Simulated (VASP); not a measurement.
# Lu2AlSi2 (Immm) in VASP: further runs

Lu2AlSi2 is run at these levels: LDA; tasks: single point.

All numbers are computed with VASP 6.6.1; they aren't measurements. Logs are shortened: lines on timing, memory, paths and dates and some standing lists are left out, and cuts for length are marked.

## 1. The cell of the first run

The structure is orthorhombic, space group Immm (No. 71). The conventional cell has a = 3.944 Å, b = 5.534 Å, c = 8.237 Å, α = 90.00°, β = 90.00°, γ = 90.00°. Within 4.0 Å of Lu (site symmetry mm2) lie 6 Si at 2.87 Å and 4 Al at 3.10 to 3.26 Å and 7 Lu at 3.46 to 3.94 Å. Al (site symmetry mmm) has 4 Si at 2.54 Å and 8 Lu at 3.10 to 3.26 Å within 3.3 Å. Si (site symmetry m2m) has 2 Si at 2.34 to 3.20 Å and 2 Al at 2.54 Å and 6 Lu at 2.87 Å within 3.2 Å.

## 2. Single point, LDA

Input file INCAR:

```
ALGO = Normal
EDIFF = 1E-6
ENCUT = 520
GGA = CA
ISIF = 2
ISMEAR = 0
LASPH = T
LCHARG = T
LELF = T
LREAL = F
LVHAR = T
LWAVE = F
NBANDS = 38
NELM = 100
PREC = Accurate
SIGMA = 0.1
```

Input file KPOINTS:

```
k-points
0
Gamma
  12 12 12
```

Input file POSCAR:

```
Lu2AlSi2
1.0
   -1.9719903962      2.7667821147      4.1187496290
    1.9719903962     -2.7667821147      4.1187496290
    1.9719903962      2.7667821147     -4.1187496290
Lu Al Si
2 1 2
Direct
    0.2897531176      0.7897531176      0.5000000000
    0.7102468824      0.2102468824      0.5000000000
    0.0000000000      0.0000000000      0.0000000000
    0.2887817569      0.5000000000      0.7887817569
    0.7112182431      0.5000000000      0.2112182431
```

Potentials or basis: VASP PAW PBE potentials, release 64 (Lu, Al, Si).

Run with:

```
$ cat potpaw_PBE.64/Lu/POTCAR potpaw_PBE.64/Al/POTCAR potpaw_PBE.64/Si/POTCAR > POTCAR
$ mpirun -np 1 vasp_std > vasp.out
```

OUTCAR:

```text
EDIFF = 1E-6
   ENCUT = 520
   GGA = CA
   ISIF = 2
   ISMEAR = 0
   LASPH = T
   LREAL = F
   NELM = 100
   PREC = Accurate

 ion  position               nearest neighbor table
   1  0.290  0.790  0.500-   4 2.87   5 2.87   5 2.87   4 2.87   4 2.87   5 2.87   3 3.10   3 3.10
                             3 3.26   3 3.26   2 3.46   2 3.46   2 3.46   2 3.46   2 3.46
   2  0.710  0.210  0.500-   4 2.87   5 2.87   4 2.87   5 2.87   5 2.87   4 2.87   3 3.10   3 3.10
                             3 3.26   3 3.26   1 3.46   1 3.46   1 3.46   1 3.46   1 3.46
   3  0.000  0.000  0.000-   4 2.54   5 2.54   4 2.54   5 2.54   1 3.10   2 3.10   2 3.10   1 3.10
                             1 3.26   2 3.26   2 3.26   1 3.26
   4  0.289  0.500  0.789-   5 2.34   3 2.54   3 2.54   1 2.87   2 2.87   1 2.87   1 2.87   2 2.87
                             2 2.87
   5  0.711  0.500  0.211-   4 2.34   3 2.54   3 2.54   1 2.87   2 2.87   1 2.87   2 2.87   2 2.87
                             1 2.87

  LATTYP: Found a body centered orthorhombic cell.
 ALAT       =     3.9439807924
 B/A-ratio  =     1.4030403596
 C/A-ratio  =     2.0886256023

  Lattice vectors:

 A1 = (  -1.9719903962,   2.7667821147,   4.1187496290)
 A2 = (   1.9719903962,  -2.7667821147,   4.1187496290)
 A3 = (   1.9719903962,   2.7667821147,  -4.1187496290)

Analysis of symmetry for initial positions (statically):
=====================================================================
 Subroutine PRICEL returns:
 Original cell was already a primitive cell.

 Routine SETGRP: Setting up the symmetry group for a
 body centered orthorhombic supercell.

 Subroutine GETGRP returns: Found  8 space group operations
 (whereof  8 operations were pure point group operations)
 out of a pool of  8 trial point group operations.

The static configuration has the point symmetry D_2h.

Analysis of symmetry for dynamics (positions and initial velocities):
=====================================================================
 Subroutine PRICEL returns:
 Original cell was already a primitive cell.

 Routine SETGRP: Setting up the symmetry group for a
 body centered orthorhombic supercell.

 Subroutine GETGRP returns: Found  8 space group operations
 (whereof  8 operations were pure point group operations)
 out of a pool of  8 trial point group operations.

The dynamic configuration has the point symmetry D_2h.

 Subroutine INISYM returns: Found  8 space group operations
 (whereof  8 operations are pure point group operations),
 and found     1 'primitive' translations

----------------------------------------------------------------------------------------

                                     Primitive cell

  volume of cell :      89.8887

  direct lattice vectors                    reciprocal lattice vectors
    -1.971990396  2.766782115  4.118749629     0.000000000  0.180715351  0.121396066
     1.971990396 -2.766782115  4.118749629     0.253550931  0.000000000  0.121396066
     1.971990396  2.766782115 -4.118749629     0.253550931  0.180715351  0.000000000

  length of vectors
     5.339281590  5.339281590  5.339281590     0.217704025  0.281113997  0.311361707

  position of ions in fractional coordinates (direct lattice)
     0.289753118  0.789753118  0.500000000
     0.710246882  0.210246882  0.500000000
     0.000000000  0.000000000  0.000000000
     0.288781757  0.500000000  0.788781757
     0.711218243  0.500000000  0.211218243

  ion indices of the primitive-cell ions
   primitive index   ion index
                 1           1
                 2           2
                 3           3
                 4           4
                 5           5

----------------------------------------------------------------------------------------

 KPOINTS: k-points

Automatic generation of k-mesh.
 Grid dimensions read from file:
 generate k-points for:   12   12   12

 Generating k-lattice:

  Cartesian coordinates                     Fractional coordinates (reciprocal lattice)
     0.000000000  0.015059613  0.010116339     0.083333333  0.000000000  0.000000000
     0.021129244  0.000000000  0.010116339     0.000000000  0.083333333  0.000000000
     0.021129244  0.015059613  0.000000000     0.000000000  0.000000000  0.083333333

  Length of vectors
     0.018142002  0.023426166  0.025946809

  Shift w.r.t. Gamma in fractional coordinates (k-lattice)
     0.000000000  0.000000000  0.000000000

 Subroutine IBZKPT returns following result:
 ===========================================

 Found    280 irreducible k-points:

 Following reciprocal coordinates:
            Coordinates               Weight
  0.000000  0.000000  0.000000      1.000000
  0.083333 -0.000000  0.000000      4.000000
  0.166667 -0.000000  0.000000      4.000000
  0.250000 -0.000000  0.000000      4.000000
  0.333333 -0.000000  0.000000      4.000000
  0.416667  0.000000  0.000000      4.000000
[... 16 lines left out ...]
  0.250000  0.166667  0.000000      8.000000
  0.333333  0.166667  0.000000      8.000000
 [... further k-points ...]
   k-points           NKPTS =    280   k-points in BZ     NKDIM =    280   number of bands    NBANDS=     38
   number of dos      NEDOS =    301   number of ions     NIONS =      5
   total plane-waves  NPLWV =  64000
   dimension x,y,z NGX =    40 NGY =   40 NGZ =   40
   dimension x,y,z NGXF=    80 NGYF=   80 NGZF=   80
   ions per type =               2   1   2
   NGX,Y,Z   is equivalent  to a cutoff of  12.45, 12.45, 12.45 a.u.
   NGXF,Y,Z  is equivalent  to a cutoff of  24.91, 24.91, 24.91 a.u.
 SYSTEM =  unknown system
   PREC   = accura    normal or accurate (medium, high low for compatibility)
   ISTART =      0    job   : 0-new  1-cont  2-samecut
   ICHARG =      2    charge: 1-file 2-atom 10-const
   ISPIN  =      1    spin polarized calculation?
   LNONCOLLINEAR =      F non collinear calculations
   LSORBIT =      F    spin-orbit coupling
   LASPH  =      T    aspherical Exc in radial PAW
   ENCUT  =  520.0 eV  38.22 Ry    6.18 a.u.   9.93  9.93  9.93*2*pi/ulx,y,z
   NELM   =    100;   NELMIN=  2; NELMDL= -5     # of ELM steps
   EDIFF  = 0.1E-05   stopping-criterion for ELM
   LREAL  =      F    real-space projection
   EDIFFG = 0.1E-04   stopping-criterion for IOM
   NSW    =      0    number of steps for IOM
   IBRION =     -1    ionic relax: 0-MD 1-quasi-New 2-CG
   NFREE  =      0    steps in history (QN), initial steepest desc. (CG)
   ISIF   =      2    stress and relaxation
   ISYM   =      2    0-nonsym 1-usesym 2-fastsym
   POTIM  = 0.5000    time-step for ionic-motion
   TEBEG  =    0.0;   TEEND  =   0.0 temperature during run
   PSTRESS=    0.0 pullay stress
   NELECT =      61.0000    total number of electrons
   NUPDOWN=      -1.0000    fix difference up-down
   EMIN   =  10.00;   EMAX   =-10.00  energy-range for DOS
   EFERMI =   0.00;   METHOD = LEGACY
   ISMEAR =     0;   SIGMA  =   0.10  broadening in eV -4-tet -1-fermi 0-gaus
   EFERMI_NEDOS =   21; number of points for ismear=-14 and -15
   IALGO  =     38    algorithm
   IMIX   =      4    mixing-type and parameters
     AMIX     =   0.40;   BMIX     =  1.00
     AMIX_MAG =   1.60;   BMIX_MAG =  1.00
  volume/ion in A,a.u.               =      17.98       121.32
  Fermi-wavevector in a.u.,A,eV,Ry     =   1.438632  2.718620 28.159463  2.069662
  Thomas-Fermi vector in A             =   2.557577
   LORBIT       =      0    0 simple, 1 ext, 2 COOP (PROOUT), +10 PAW based schemes
   GGA     = CA    functional components
   LHFCALC =     F    Hartree Fock is set to
   AEXX    =    0.0000 exact exchange contribution
   IVDW    =     0    specifies the selected vdW correction
   LEPSILON=     F    determine dielectric tensor
   LRPA    =     F    only Hartree local field effects (RPA)
 non-spin polarized calculation
 Gauss-broadening in eV      SIGMA  =   0.10
  energy-cutoff  :      520.00
  volume of cell :       89.89
 maximum number of plane-waves:      2446
   NGX = 19   NGY = 19   NGZ = 19

 number of electron      61.0000009 magnetization

 Free energy of the ion-electron system (eV)
  ---------------------------------------------------
  ext. energy  EPLUGINS =         0.00000000
  ---------------------------------------------------
  free energy    TOTEN  =       -30.17553478 eV

  energy without entropy =      -30.16516630  energy(sigma->0) =      -30.17035054

 E-fermi :   5.6569     XC(G=0): -11.6221

 val. band max:        5.6544437987   @ k =   0.4167  -0.1667   0.0833
 cond. band min:       5.6580859551   @ k =  -0.2500  -0.4167   0.1667
 fundamental gap:      0.0036421563
 Fermi energy:         5.6568925651

 k-point     1 :       0.0000    0.0000    0.0000
  band No.  band energies     occupation
      1     -49.4857      2.00000
      2     -49.4594      2.00000
      3     -20.5442      2.00000
      4     -20.4951      2.00000
      5     -20.4142      2.00000
      6     -20.3859      2.00000
[... 30 lines left out ...]
     37      10.2669      0.00000
     38      10.6641      0.00000

 k-point     2 :       0.0833   -0.0000    0.0000
  band No.  band energies     occupation
      1     -49.4853      2.00000
      2     -49.4598      2.00000
      3     -20.5401      2.00000
      4     -20.4974      2.00000
      5     -20.4122      2.00000
      6     -20.3839      2.00000
[... 30 lines left out ...]
     37      10.4726      0.00000
     38      10.7350      0.00000

 k-point     3 :       0.1667   -0.0000    0.0000
  band No.  band energies     occupation
      1     -49.4840      2.00000
      2     -49.4610      2.00000
      3     -20.5291      2.00000
      4     -20.5023      2.00000
      5     -20.4064      2.00000
      6     -20.3789      2.00000
[... 30 lines left out ...]
     37      10.6549      0.00000
[... 781 lines left out ...]
 k-point    23 :       0.2500    0.1667    0.0000
  band No.  band energies     occupation
      1     -49.4797      2.00000
      2     -49.4645      2.00000
      3     -20.5267      2.00000
      4     -20.5058      2.00000
      5     -20.4105      2.00000
      6     -20.3652      2.00000
[... 30 lines left out ...]
     37      10.0478      0.00000
     38      10.6297      0.00000

 k-point    24 :       0.3333    0.1667    0.0000
  band No.  band energies     occupation
      1     -49.4774      2.00000
      2     -49.4668      2.00000
      3     -20.5304      2.00000
      4     -20.4960      2.00000
      5     -20.4149      2.00000
      6     -20.3641      2.00000
[... 30 lines left out ...]
     37      10.2264      0.00000
     38      10.3092      0.00000

 [... further k-points ...]

------------------------ aborting loop because EDIFF is reached ----------------------------------------

  FORCE on cell =-STRESS in cart. coord.  units (eV):
  Direction    XX          YY          ZZ          XY          YZ          ZX
  --------------------------------------------------------------------------------------
  -------------------------------------------------------------------------------------
  Total        0.4442191      0.4086639      0.4661143      0.0000000      0.0000000      0.0000000
  in kB        7.9177664      7.2840292      8.3080256      0.0000000      0.0000000      0.0000000
  external PRESSURE =       7.8366071 kB  Pullay stress =       0.0000000 kB

 VOLUME and BASIS-vectors are now :
 -----------------------------------------------------------------------------
  energy-cutoff  :      520.00
  volume of cell :       89.89
      direct lattice vectors                 reciprocal lattice vectors
    -1.971990396  2.766782115  4.118749629     0.000000000  0.180715351  0.121396066
     1.971990396 -2.766782115  4.118749629     0.253550931  0.000000000  0.121396066
     1.971990396  2.766782115 -4.118749629     0.253550931  0.180715351  0.000000000

 POSITION                                       TOTAL-FORCE (eV/Angst)
 -----------------------------------------------------------------------------------
      1.97199      0.00000      2.38684        -0.000000     -0.000000     -0.001912
     -0.00000      2.76678      1.73191         0.000000      0.000000      0.001912
      0.00000      0.00000      0.00000        -0.000000     -0.000000      0.000000
      1.97199      1.59799      0.00000        -0.000000     -0.007293     -0.000000
      0.00000      1.16879      4.11875        -0.000000      0.007293     -0.000000
 -----------------------------------------------------------------------------------
    total drift:                                0.000000      0.000000      0.000000

  FREE ENERGIE OF THE ION-ELECTRON SYSTEM (eV)
  ---------------------------------------------------
  free  energy   TOTEN  =       -30.1755347820 eV

  energy  without entropy=      -30.1651663018  energy(sigma->0) =      -30.17035054
```

It took 11 min on 1 thread of Intel Xeon 6975P-C (Granite Rapids), shared host; peak memory 0.85 GiB.

What came out:

- Free energy: -30.1755 eV
- Pressure: 0.8 GPa
- Largest force: 0.007 eV/Å
- Band gap on the k mesh: zero (an odd number of electrons rules out a gap without spin polarisation)

Forces in eV/Å, atoms in the order of the input:
```
Lu   0.000  0.000 -0.002
Lu   0.000  0.000  0.002
Al   0.000  0.000  0.000
Si   0.000 -0.007  0.000
Si   0.000  0.007  0.000
```

Levels at points of the mesh, in eV from the Fermi level:
| k point | band 28 | band 29 | band 30 | band 31 | band 32 | band 33 | band 34 | band 35 |
| --- | --- | --- | --- | --- | --- | --- | --- | --- |
| (0.00, 0.00, 0.00) | -1.54 | -1.30 | -0.68 | -0.62 | 1.52 | 3.42 | 3.47 | 3.75 |
| (0.50, 0.00, 0.00) | -1.67 | -1.53 | -0.13 | -0.10 | 0.20 | 1.98 | 2.83 | 2.84 |
| (0.00, 0.50, 0.00) | -2.56 | -1.86 | -1.25 | -1.17 | 2.10 | 3.12 | 3.51 | 4.33 |
| (0.50, 0.50, 0.00) | -2.09 | -0.92 | -0.86 | -0.61 | 1.90 | 1.99 | 2.90 | 3.87 |
| (0.50, 0.50, 0.50) | -1.53 | -0.95 | 0.92 | 1.27 | 1.28 | 1.69 | 2.12 | 2.26 |

Caveat: the PAW data sets were made with another functional, which shifts forces and pressure a little; spin-orbit coupling is left out, which moves the levels of the heavy elements.

## 3. Single point, LDA

This run uses another cell than the first one, of 19.07 Å³/atom.

Input file INCAR:

```
ALGO     = Normal         # electronic algorithm
EDIFF    = 1E-7           # SCF threshold, eV
ENCUT    = 520            # plane-wave cutoff, eV
GGA      = CA             # functional
ISIF     = 2              # what is computed and relaxed
ISMEAR   = 0              # smearing method
LASPH    = True           # aspherical terms in the spheres
LCHARG   = False          # write CHGCAR
LREAL    = False          # projectors in reciprocal space
LWAVE    = False          # write WAVECAR
NBANDS   = 38             # bands
NELM     = 100            # most SCF steps
PREC     = Accurate       # precision mode
SIGMA    = 0.1            # smearing width, eV
```

Input file KPOINTS:

```
k-points
0
Gamma
  6 6 6
```

Input file POSCAR:

```
Lu2AlSi2
1.0
   -2.0005000000      2.8310000000      4.2080000000
    2.0005000000     -2.8310000000      4.2080000000
    2.0005000000      2.8310000000     -4.2080000000
Lu Al Si
2 1 2
Direct
    0.2888700000      0.7888700000      0.5000000000
    0.7111300000      0.2111300000      0.5000000000
    0.0000000000      0.0000000000      0.0000000000
    0.2893000000      0.5000000000      0.7893000000
    0.7107000000      0.5000000000      0.2107000000
```

Potentials or basis: VASP PAW PBE potentials, release 64 (Lu, Al, Si).

Run with:

```
$ cat potpaw_PBE.64/Lu/POTCAR potpaw_PBE.64/Al/POTCAR potpaw_PBE.64/Si/POTCAR > POTCAR
$ mpirun -np 1 vasp_std > vasp.out
```

OUTCAR:

```text
EDIFF = 1E-7
   ENCUT = 520
   GGA = CA
   ISIF = 2
   ISMEAR = 0
   LASPH = True
   LREAL = False
   NELM = 100
   PREC = Accurate

 ion  position               nearest neighbor table
   1  0.289  0.789  0.500-   4 2.93   5 2.93   5 2.93   4 2.93   4 2.93   5 2.93   3 3.15   3 3.15
                             3 3.34   3 3.34   2 3.53   2 3.53   2 3.53   2 3.53   2 3.55
   2  0.711  0.211  0.500-   5 2.93   4 2.93   5 2.93   4 2.93   4 2.93   5 2.93   3 3.15   3 3.15
                             3 3.34   3 3.34   1 3.53   1 3.53   1 3.53   1 3.53   1 3.55
   3  0.000  0.000  0.000-   4 2.59   5 2.59   4 2.59   5 2.59   2 3.15   1 3.15   1 3.15   2 3.15
                             2 3.34   1 3.34   2 3.34   1 3.34
[... 1196 lines left out ...]
  Total       -3.0325487     -2.1843710     -3.2436226      0.0000000      0.0000000      0.0000000
  in kB      -50.9687780    -36.7132513    -54.5163474      0.0000000      0.0000000      0.0000000
  external PRESSURE =     -47.3994589 kB  Pullay stress =       0.0000000 kB

 VOLUME and BASIS-vectors are now :
 -----------------------------------------------------------------------------
  energy-cutoff  :      520.00
  volume of cell :       95.33
      direct lattice vectors                 reciprocal lattice vectors
    -2.000500000  2.831000000  4.208000000     0.000000000  0.176616037  0.118821293
     2.000500000 -2.831000000  4.208000000     0.249937516  0.000000000  0.118821293
     2.000500000  2.831000000 -4.208000000     0.249937516  0.176616037  0.000000000

 POSITION                                       TOTAL-FORCE (eV/Angst)
 -----------------------------------------------------------------------------------
      2.00050     -0.00000      2.43113        -0.000000     -0.000000     -0.007562
     -0.00000      2.83100      1.77687         0.000000      0.000000      0.007562
      0.00000      0.00000      0.00000        -0.000000      0.000000      0.000000
      2.00050      1.63802      0.00000        -0.000000     -0.027506      0.000000
     -0.00000      1.19298      4.20800         0.000000      0.027506     -0.000000
 -----------------------------------------------------------------------------------
    total drift:                                0.000000      0.000000     -0.000000

  FREE ENERGIE OF THE ION-ELECTRON SYSTEM (eV)
  ---------------------------------------------------
  free  energy   TOTEN  =       -30.1147048123 eV

  energy  without entropy=      -30.1041122798  energy(sigma->0) =      -30.10940855
```

It took 3.1 min on 1 thread of Intel Xeon 6975P-C (Granite Rapids), shared host; peak memory 0.3 GiB.

What came out:

| Property | Result |
| --- | --- |
| Free energy | -30.1147 eV |
| Pressure | -4.7 GPa |
| Largest force | 0.028 eV/Å |
| Band gap on the k mesh | zero (an odd number of electrons rules out a gap without spin polarisation) |

Forces on the atoms (eV/Å):
```
Lu   0.000  0.000 -0.008
Lu   0.000  0.000  0.008
Al   0.000  0.000  0.000
Si   0.000 -0.028  0.000
Si   0.000  0.028  0.000
```

Caveat: the cell stands under tension; the PAW data sets were made with another functional, which shifts forces and pressure a little; spin-orbit coupling is left out, which moves the levels of the heavy elements.

The gap in the log of VASP goes by the Fermi energy; the results here count the filled bands.